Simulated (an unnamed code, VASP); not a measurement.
# Cross-check of Al2ZnS4 between VASP and the unnamed code, part 2 of 2

Wanted: the spread between two codes on one cell, functional and k mesh.

VASP 6.6.1 and the unnamed code.

So far: Set-up; VASP: band structure, PBEsol.

### 3. The unnamed code: band structure, PBEsol

Level of this step: the unnamed code beside VASP: Kohn-Sham DFT, plane waves, PBEsol (unnamed code).

The unnamed code runs on its default PAW (the set named soft_2) files.

The same cell, functional, mesh and smearing now go to the unnamed code, which takes its cutoff from its data sets.

File input.yaml:

```yaml
crystal:
  lattice:
    - [3.684873572, 0.0, 0.0]
    - [-1.842436786, 3.191194123, 0.0]
    - [0.0, 0.0, 23.9971466328]
  atoms:
    - { symbol: S, position: [0.0, 0.0, 0.6877466542] }
    - { symbol: S, position: [0.666666667, 0.333333333, 0.5570276422] }
    - { symbol: S, position: [0.0, 0.0, 0.4518161243] }
    - { symbol: S, position: [0.666666667, 0.333333333, 0.3157566458] }
    - { symbol: Al, position: [0.666666667, 0.333333333, 0.6488249233] }
    - { symbol: Al, position: [0.333333333, 0.666666667, 0.4974146759] }
    - { symbol: Zn, position: [0.0, 0.0, 0.3401673162] }
hamiltonian:
  xc: pbesol
  pseudopotentials: { kind: paw }
kpoints:
  mp_grid: { grid: [9, 9, 1] }
  band_path:
    path:
      - [0.0, 0.0, 0.0]
      - [0.03846, 0.0, 0.0]
      - [0.07692, 0.0, 0.0]
      - [0.15385, 0.0, 0.0]
      - [0.19231, 0.0, 0.0]
      - [0.26923, 0.0, 0.0]
      - [0.30769, 0.0, 0.0]
      - [0.34615, 0.0, 0.0]
      - [0.42308, 0.0, 0.0]
      - [0.46154, 0.0, 0.0]
      - [0.5, 0.0, 0.0]
      - [0.48718, 0.02564, 0.0]
      - [0.47436, 0.05128, 0.0]
      - [0.44872, 0.10256, 0.0]
      - [0.4359, 0.12821, 0.0]
      - [0.41026, 0.17949, 0.0]
      - [0.39744, 0.20513, 0.0]
      - [0.37179, 0.25641, 0.0]
      - [0.35897, 0.28205, 0.0]
      - [0.34615, 0.30769, 0.0]
      - [0.33333, 0.33333, 0.0]
      - [0.30769, 0.30769, 0.0]
      - [0.25641, 0.25641, 0.0]
      - [0.23077, 0.23077, 0.0]
      - [0.20513, 0.20513, 0.0]
      - [0.15385, 0.15385, 0.0]
      - [0.12821, 0.12821, 0.0]
      - [0.07692, 0.07692, 0.0]
      - [0.05128, 0.05128, 0.0]
      - [0.0, 0.0, 0.0]
    npoints: 1
scf:
  occupations: { method: gaussian, width: 0.05 }
  n_extra_bands: 9
efield:
  axis: 3
  dipole_correction: true
  ramp_width: 0.04
output:
  forces: true
  eigenvalues: true
```

Command:

```console
$ dft run input.yaml --threads 4 --pin off --max-ram 9216MiB --backend cpu --events-out ev --progress --plain --runs-dir out
```

Numbers of over 12 decimals in the logs are rounded to 6 here.

The log of the run:

```text
scf.n_extra_bands = 9 over 21 filled bands (N_el = 42.0): the run solves 30 bands
Engine: dft, aarch64-unknown-linux-gnu
Pseudopotentials: kind: paw
Pseudopotential: S, paw, valence charge 6, recommended cutoff 420 eV (normal), S.paw
Pseudopotential: Al, paw, valence charge 3, recommended cutoff 420 eV (normal), Al.paw
Pseudopotential: Zn, paw, valence charge 12, recommended cutoff 420 eV (normal), Zn.paw
Functional definition: PBEsol
  exchange = pbesol_x
  correlation = pbesol_c
Crystal: 7 atoms, lattice volume = 282.186 Å³
Basis set: ecut = 420 eV, 5517 PW (Γ), exchange–correlation on 50×50×324 points (8 copies of the dense FFT grid, shifted against one another)
Bands: 30, of which v1, the nominal top of the filled ones, is band 21 counted from 1 (20 counted from 0)
Symmetry: 6 space group operations
Space group: P3m1 (ITA 156), of the structure as read, at distance tolerance 6.6e-5 Å
k-points: 12 of 81 (time reversal used)
Non-local potential: S, projectors of the file, l = 0: 2, l = 1: 2, l = 2: 2
Non-local potential: Al, projectors of the file, l = 0: 2, l = 1: 2, l = 2: 1
Non-local potential: Zn, projectors of the file, l = 0: 2, l = 1: 2, l = 2: 3, l = 3: 1
PAW form: soft (Blöchl's): semilocal exchange-correlation on the pseudo side does not see the compensation charge
PAW frozen core: S, regenerated for the run's functional, and the local potential with it (the file was generated under x = pbe(κ = 0.804, μ = 0.219515), c = pbe(β = 0.066725))
PAW frozen core: Al, regenerated for the run's functional, and the local potential with it (the file was generated under x = pbe(κ = 0.804, μ = 0.219515), c = pbe(β = 0.066725))
PAW frozen core: Zn, regenerated for the run's functional, and the local potential with it (the file was generated under x = pbe(κ = 0.804, μ = 0.219515), c = pbe(β = 0.066725))
PAW one-centre angular grid: S, 110 points (default); XC on 64 Gauss nodes
PAW one-centre angular grid: Al, 110 points (default); XC on 64 Gauss nodes
PAW one-centre angular grid: Zn, 590 points (default); XC on 64 Gauss nodes
Initial density: superposition of atomic densities (neutral atoms: chi_scale 0, normalization atom), corrected by the library's trained network
Initial wavefunctions: pseudopotential atomic-orbital guess
Functional: x = pbesol(κ = 0.804, μ = 0.123457), c = pbesol(β = 0.046)
SCF iter   1: F=—  HF=-7875.880096 eV  |F-HF|=—  |Δ(HF+E_count)|=         —  Δρ=3.50e-3  dr2=8.73e-1  ethr=1.77e-3  p=0.148 e·Å  D=9.49e-2 V/Å  ΔV_dip=-2.28 eV  dr2_dipole=4.80e-1  V_vac-E_F(+/−)=3.80/6.08 eV  ⟨swp⟩=10.2  Hψ=2392  notcnv=0  defer=7
efield: sawtooth ramp at fractional position 0.9818 (placed from the atoms, in the widest stretch of the axis that holds none; the zero of the levels goes with the place), width 0.0400; the density the first Hamiltonian is built on has a dipole p = 0.148 e·Å; the dipole correction subtracts the counter field D = 9.49e-2 V/Å, which shifts the + side's vacuum level by -2.28 eV against the − side's; the planar-averaged density in the ramp window peaks in size at 3.1e-5 e/Å³
preconditioner: auto → Resta (q_TF=auto, 1.986 Å⁻¹)  ε∞=3.0  [insulator: Δε(μ)=0.775 eV  Ē_g=10.122 eV  σ=0.050 eV  W_gap=1.00  n_scr=20 (ndim 8)  ℏωp=14.3 eV  f_vac=0.483  D(μ)=0.00/eV (n_scr^D=0)  ε∞_Penn≈3.0  vacuum switching on, ρ_ref=7.4e-3 e/Å³]
SCF iter   2: F=—  HF=-7876.640552 eV  |F-HF|=—  |Δ(HF+E_count)|=   7.60e-1  Δρ=2.46e-2  dr2=4.89e1  ethr=1.77e-3  p=0.353 e·Å  D=2.27e-1 V/Å  ΔV_dip=-5.44 eV  dr2_dipole=3.08e1  V_vac-E_F(+/−)=2.03/7.47 eV  ⟨swp⟩=3.0  Hψ=569  notcnv=0  defer=38  recentre
preconditioner: auto → LDOS  [insulator: Δε(μ)=0.059 eV  Ē_g=9.257 eV  σ=0.050 eV  W_gap=0.57  n_scr=20 (ndim 8)  ℏωp=14.3 eV  f_vac=0.483  D(μ)=6.14/eV (n_scr^D=20)  ε∞_Penn≈3.4  β→1.0]
SCF iter   3: F=—  HF=-7875.859116 eV  |F-HF|=—  |Δ(HF+E_count)|=   7.81e-1  Δρ=3.04e-3  dr2=7.49e-1  ethr=1.77e-3  p=0.154 e·Å  D=9.88e-2 V/Å  ΔV_dip=-2.37 eV  dr2_dipole=4.23e-1  V_vac-E_F(+/−)=3.74/6.11 eV  ⟨swp⟩=2.8  Hψ=533  notcnv=0  defer=20
SCF iter   4: F=—  HF=-7875.808378 eV  |F-HF|=—  |Δ(HF+E_count)|=   5.07e-2  Δρ=2.41e-3  dr2=5.48e-1  ethr=1.77e-3  p=0.177 e·Å  D=1.13e-1 V/Å  ΔV_dip=-2.72 eV  dr2_dipole=3.10e-1  V_vac-E_F(+/−)=3.50/6.23 eV  ⟨swp⟩=1.3  Hψ=466  notcnv=0  defer=13
SCF iter   5: F=—  HF=-7875.756937 eV  |F-HF|=—  |Δ(HF+E_count)|=   5.14e-2  Δρ=1.06e-3  dr2=5.87e-2  ethr=1.30e-3  p=0.210 e·Å  D=1.34e-1 V/Å  ΔV_dip=-3.23 eV  dr2_dipole=3.10e-2  V_vac-E_F(+/−)=3.30/6.53 eV  ⟨swp⟩=1.9  Hψ=343  notcnv=0  defer=17
SCF iter   6: F=—  HF=-7875.781525 eV  |F-HF|=—  |Δ(HF+E_count)|=   2.46e-2  Δρ=2.87e-3  dr2=5.30e-1  ethr=1.40e-4  p=0.237 e·Å  D=1.52e-1 V/Å  ΔV_dip=-3.65 eV  dr2_dipole=3.20e-1  V_vac-E_F(+/−)=2.98/6.63 eV  ⟨swp⟩=2.3  Hψ=522  notcnv=0  defer=40  recentre
SCF iter   7: F=—  HF=-7875.773478 eV  |F-HF|=—  |Δ(HF+E_count)|=   8.05e-3  Δρ=2.62e-3  dr2=3.44e-1  ethr=1.40e-4  p=0.198 e·Å  D=1.27e-1 V/Å  ΔV_dip=-3.05 eV  dr2_dipole=1.93e-1  V_vac-E_F(+/−)=3.37/6.42 eV  ⟨swp⟩=2.8  Hψ=469  notcnv=0  defer=40
SCF iter   8: F=—  HF=-7875.754677 eV  |F-HF|=—  |Δ(HF+E_count)|=   1.88e-2  Δρ=2.67e-4  dr2=5.94e-4  ethr=1.40e-4  p=0.215 e·Å  D=1.38e-1 V/Å  ΔV_dip=-3.30 eV  dr2_dipole=1.07e-4  V_vac-E_F(+/−)=3.29/6.59 eV  ⟨swp⟩=1.5  Hψ=464  notcnv=0  defer=39
SCF iter   9: F=—  HF=-7875.754656 eV  |F-HF|=—  |Δ(HF+E_count)|=   2.13e-5  Δρ=1.26e-4  dr2=1.66e-4  ethr=1.41e-6  p=0.215 e·Å  D=1.38e-1 V/Å  ΔV_dip=-3.31 eV  dr2_dipole=6.33e-5  V_vac-E_F(+/−)=3.28/6.59 eV  ⟨swp⟩=2.0  Hψ=535  notcnv=0  defer=39
SCF iter  10: F=—  HF=-7875.754658 eV  |F-HF|=—  |Δ(HF+E_count)|=   2.25e-6  Δρ=8.96e-5  dr2=6.25e-4  ethr=3.96e-7  p=0.215 e·Å  D=1.38e-1 V/Å  ΔV_dip=-3.30 eV  dr2_dipole=3.51e-4  V_vac-E_F(+/−)=3.28/6.58 eV  ⟨swp⟩=2.2  Hψ=408  notcnv=0  defer=39  recentre
SCF iter  11: F=—  HF=-7875.754659 eV  |F-HF|=—  |Δ(HF+E_count)|=   1.04e-6  Δρ=9.52e-5  dr2=5.75e-4  ethr=3.96e-7  p=0.214 e·Å  D=1.37e-1 V/Å  ΔV_dip=-3.29 eV  dr2_dipole=3.43e-4  V_vac-E_F(+/−)=3.28/6.58 eV  ⟨swp⟩=1.0  Hψ=319  notcnv=0  defer=39
SCF iter  12: F=—  HF=-7875.754652 eV  |F-HF|=—  |Δ(HF+E_count)|=   7.24e-6  Δρ=7.05e-5  dr2=2.72e-4  ethr=3.96e-7  p=0.215 e·Å  D=1.38e-1 V/Å  ΔV_dip=-3.30 eV  dr2_dipole=1.58e-4  V_vac-E_F(+/−)=3.28/6.58 eV  ⟨swp⟩=1.0  Hψ=319  notcnv=0  defer=39
SCF iter  13: F=—  HF=-7875.754649 eV  |F-HF|=—  |Δ(HF+E_count)|=   2.72e-6  Δρ=3.24e-5  dr2=7.07e-5  ethr=3.96e-7  p=0.215 e·Å  D=1.38e-1 V/Å  ΔV_dip=-3.30 eV  dr2_dipole=4.16e-5  V_vac-E_F(+/−)=3.28/6.58 eV  ⟨swp⟩=1.0  Hψ=319  notcnv=0  defer=39
SCF iter  14: F=—  HF=-7875.754763 eV  |F-HF|=—  |Δ(HF+E_count)|=   1.14e-4  Δρ=3.80e-6  dr2=4.52e-8  ethr=2.38e-10  p=0.214 e·Å  D=1.37e-1 V/Å  ΔV_dip=-3.30 eV  dr2_dipole=5.07e-9  V_vac-E_F(+/−)=3.28/6.58 eV  ⟨swp⟩=16.9  Hψ=2352  notcnv=0
SCF iter  15: F=—  HF=-7875.754763 eV  |F-HF|=—  |Δ(HF+E_count)|=   6.39e-8  Δρ=4.45e-6  dr2=1.27e-6  ethr=1.08e-10  p=0.214 e·Å  D=1.37e-1 V/Å  ΔV_dip=-3.30 eV  dr2_dipole=7.49e-7  V_vac-E_F(+/−)=3.28/6.58 eV  ⟨swp⟩=2.0  Hψ=534  notcnv=0  recentre
SCF iter  16: F=-7875.754763 eV  HF=-7875.754763 eV  |F-HF|=5.07e-9  |Δ(HF+E_count)|=   1.28e-8  Δρ=6.91e-7  dr2=2.12e-9  ethr=1.08e-10  p=0.214 e·Å  D=1.37e-1 V/Å  ΔV_dip=-3.30 eV  dr2_dipole=2.21e-10  V_vac-E_F(+/−)=3.28/6.58 eV  ⟨swp⟩=4.8  Hψ=1280  notcnv=0
SCF 1 converged in 16 iterations: F = -7875.754763 eV  dr2 = 2.12e-9
  greatest PAW one-centre occupation: 0.983 electrons in one spin orbital (limit 2), on the Zn atom at site 6 (counted from 0), in its partial waves of l = 2
NSCF: frozen V_eff on 30 k-points
efield: sawtooth ramp at fractional position 0.9818 (kept from the solve that this one continues, or follows in the run), width 0.0400; the density the first Hamiltonian is built on has a dipole p = 0.214 e·Å; the dipole correction subtracts the counter field D = 1.37e-1 V/Å, which shifts the + side's vacuum level by -3.30 eV against the − side's; the planar-averaged density in the ramp window peaks in size at 2.5e-6 e/Å³
SCF converged after 16 iterations
Free energy (F): -7875.754763 eV
Harris-Foulkes:  -7875.754763 eV  (|F-HF|=5.07e-9)
Internal energy: -7875.751066 eV  (E = F + TS)
E sigma→0 (E₀):  -7875.752915 eV
Entropy (-TS):   -0.003697 eV (-0.528 meV/atom)
Fermi energy:    0.793855 eV
Dipole field:    D = 0.137473 V/Å  (p = 0.214383 e·Å, saw-weighted, corrected)
Work function:   Φ+ = 3.2799 eV   Φ− = 6.5788 eV
Levels:          The Fermi level and band energies are counted from a zero that moves with the ramp; work functions are not
--- Per-component energies (eV) ---
  E_band       = -242.242955
  E_kinetic    = 606.020055
  E_local      = -18136.332236  (includes V_loc(G=0)·N_el)
  E_nonlocal   = 747.685606
  E_hartree    = 8708.463656
  E_xc         = -599.641278
  E_vxc        = -461.236744  (∫ρ·V_xc dr)
  E_paw        = -5035.188654  (= ΣΔE_a)
  E_vpaw       = -420.217650  (= ΣTr[D̂ρ^β])
  E_aug_tail   = -0.000361  (compensation charges beyond the density's cutoff)
  E_efield     = 0.014736  (sawtooth field / dipole correction)
  E_vefield    = 4.907839  (∫n·V_field dr)
  E_ewald      = 5832.143978
  E_core_change = 1.083430  (= ΣΔE_core)
  E_smearing   = -0.003697  (= −TS)
  E_closure    = -0.000000  (closes the sum)
  Σ components = -7875.754763   (vs F -7875.754763, Δ=0.00e0)
--- Forces (eV/Å), atoms counted from 1 ---
  atom   1  S      0.00000000     0.00000000    -0.01649966
  atom   2  S      0.00000000     0.00000000     0.00713087
  atom   3  S      0.00000000    -0.00000000    -0.00630257
  atom   4  S      0.00000000    -0.00000000     0.02460731
  atom   5  Al     0.00000000    -0.00000000    -0.00516878
  atom   6  Al     0.00000000     0.00000000    -0.00117736
  atom   7  Zn     0.00000000     0.00000000    -0.00257450
  max |Σ_I F_I| component: 1.53e-5 eV/Å
--- Band table (eV; the first three rows and the last of 12) ---
  k-point 0: bands = [... 17 lower, -1.8056, -0.5724, 0.9396, 0.9913, 0.9913, 2.3082, 2.7806, 3.4420, ... 5 higher]
  k-point 1: bands = [... 17 lower, -1.7262, -0.4600, 0.2142, 0.7695, 1.5077, 2.6977, 2.9799, 3.4434, ... 5 higher]
  k-point 2: bands = [... 17 lower, -1.7582, -1.1635, -0.3042, 0.2685, 1.6548, 2.3485, 3.1142, 4.1102, ... 5 higher]
  k-point 11: bands = [... 17 lower, -3.1584, -2.3575, -1.7205, 0.1826, 1.5879, 2.9794, 4.0077, 4.1016, ... 5 higher]
```

Elapsed: 8 s, on 4 threads of Arm Neoverse V1, shared host; peak memory 0.57 GiB.

In the SCF lines HF is the Harris–Foulkes energy and dr2 the Hartree energy of the density residual, in eV; the loop may stop once dr2 is under the threshold and the program's other checks hold. Hψ counts applications of the Hamiltonian.

### 4. Side by side

Known differences besides the PAW data sets themselves: the cutoff is 420 eV in the unnamed code and 300 eV in VASP (PREC = Normal); the unnamed code makes its cores anew for this functional, VASP keeps those of its PBE data sets; VASP leaves aspherical gradient terms in its spheres out (LASPH is not set), the unnamed code keeps them. Total energies have different zeros and are not compared.

Both answers:

| quantity | unnamed code | VASP | difference |
| --- | --- | --- | --- |
| work function, lower of the two faces (eV) | 3.28 | 3.25 | +0.03 |
| work function, higher of the two faces (eV) | 6.58 | 6.56 | +0.02 |

At this near-relaxed geometry the largest component of a force difference is 18 meV/Å. Levels from 3 eV below to 2 eV above the Fermi level differ by 8 meV r.m.s. and 14 meV at most; each VASP level is matched to the nearest of the unnamed code, which flatters the figure a little.

### 5. Results

```yaml
r_m_s_difference_of_levels_near_the_fermi_level_band_structure_pbesol: 7.6 meV
r_m_s_force_difference_band_structure_pbesol: 6.0 meV/Å
```

What this shows: The r.m.s. force difference is 6.0 meV/Å (band structure, PBEsol), within the 12 meV/Å picked in this series as the mark of a large difference. How closely two codes agree says nothing of how well the functional describes the real material.

[Lines on the potential files, build, host, timing and source positions are cut from VASP's logs without a mark.]

[Logs are printed without paths, hosts, clocks, repeated set-up lines and the standing remarks that a program may print on its own settings, such as how far it seeks lower states.]

[Hosts, paths, dates, database ids (printed as entryN), source tags and the programs' standing remarks are cut or masked in the printed files.]
